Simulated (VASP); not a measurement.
Set up this calculation in VASP 6.6.1, as the native input.

* Task: single point
* Functional: LDA
* Potentials or basis: VASP PAW LDA potentials, release 64 (Cs_sv, Si, I)
* Cutoff: 520 eV
* k mesh: 6 × 6 × 6
* Occupations: gaussian, width 0.05 eV
* Spin: no spin polarisation
* Dipole correction: no
* Further INCAR settings: ALGO = Fast; EDIFF = 1e-07; NBANDS = 25

The structure of CsSiI3 lies in POSCAR:

```
CsSiI3
1.0
    4.2423069864      2.4492970806      3.6911687748
   -4.2423069864      2.4492970806      3.6911687748
    0.0000000000     -4.8985941612      3.6911687748
Cs Si I
1 1 3
Direct
    0.0010120000      0.0010120000      0.0010120000
    0.4626670000      0.4626670000      0.4626670000
    0.5018760000      0.5018760000      0.0293840000
    0.5018760000      0.0293840000      0.5018760000
    0.0293840000      0.5018760000      0.5018760000
```

The cell comes from a database or a generator and needn't be the stable form of this composition.

One way to write it, as run:

INCAR

```
SYSTEM = CsSiI3
PREC = Accurate
ENCUT = 520
EDIFF = 1E-7
ISMEAR = 0
SIGMA = 0.05
LREAL = .FALSE.
LASPH = .TRUE.
NELM = 100
ALGO = Fast
ISIF = 2
LWAVE = .FALSE.
LCHARG = .TRUE.
GGA = CA
LELF = .TRUE.
LVHAR = .TRUE.
NBANDS = 25
```

KPOINTS

```
Automatic mesh
0
G
  6 6 6
  0 0 0
```

Potentials or basis: VASP PAW LDA potentials, release 64 (Cs_sv, Si, I).

The run is started by

```console
$ cat potpaw_LDA.64/Cs_sv/POTCAR potpaw_LDA.64/Si/POTCAR potpaw_LDA.64/I/POTCAR > POTCAR
$ mpirun -np 1 vasp_std > vasp.out
```

It gave:

| Quantity | Value |
| --- | --- |
| Pressure | -1.8 GPa |
| Largest force | 0.059 eV/Å |
| Band gap on the k mesh | 0.75 eV, direct |

Caveat: spin-orbit coupling is left out, which moves the levels of the heavy elements.

Wall time 2.2 min on 1 thread of Intel(R) Xeon(R) Platinum 8488C (Sapphire Rapids), with other jobs on the host, peak memory 0.36 GiB.
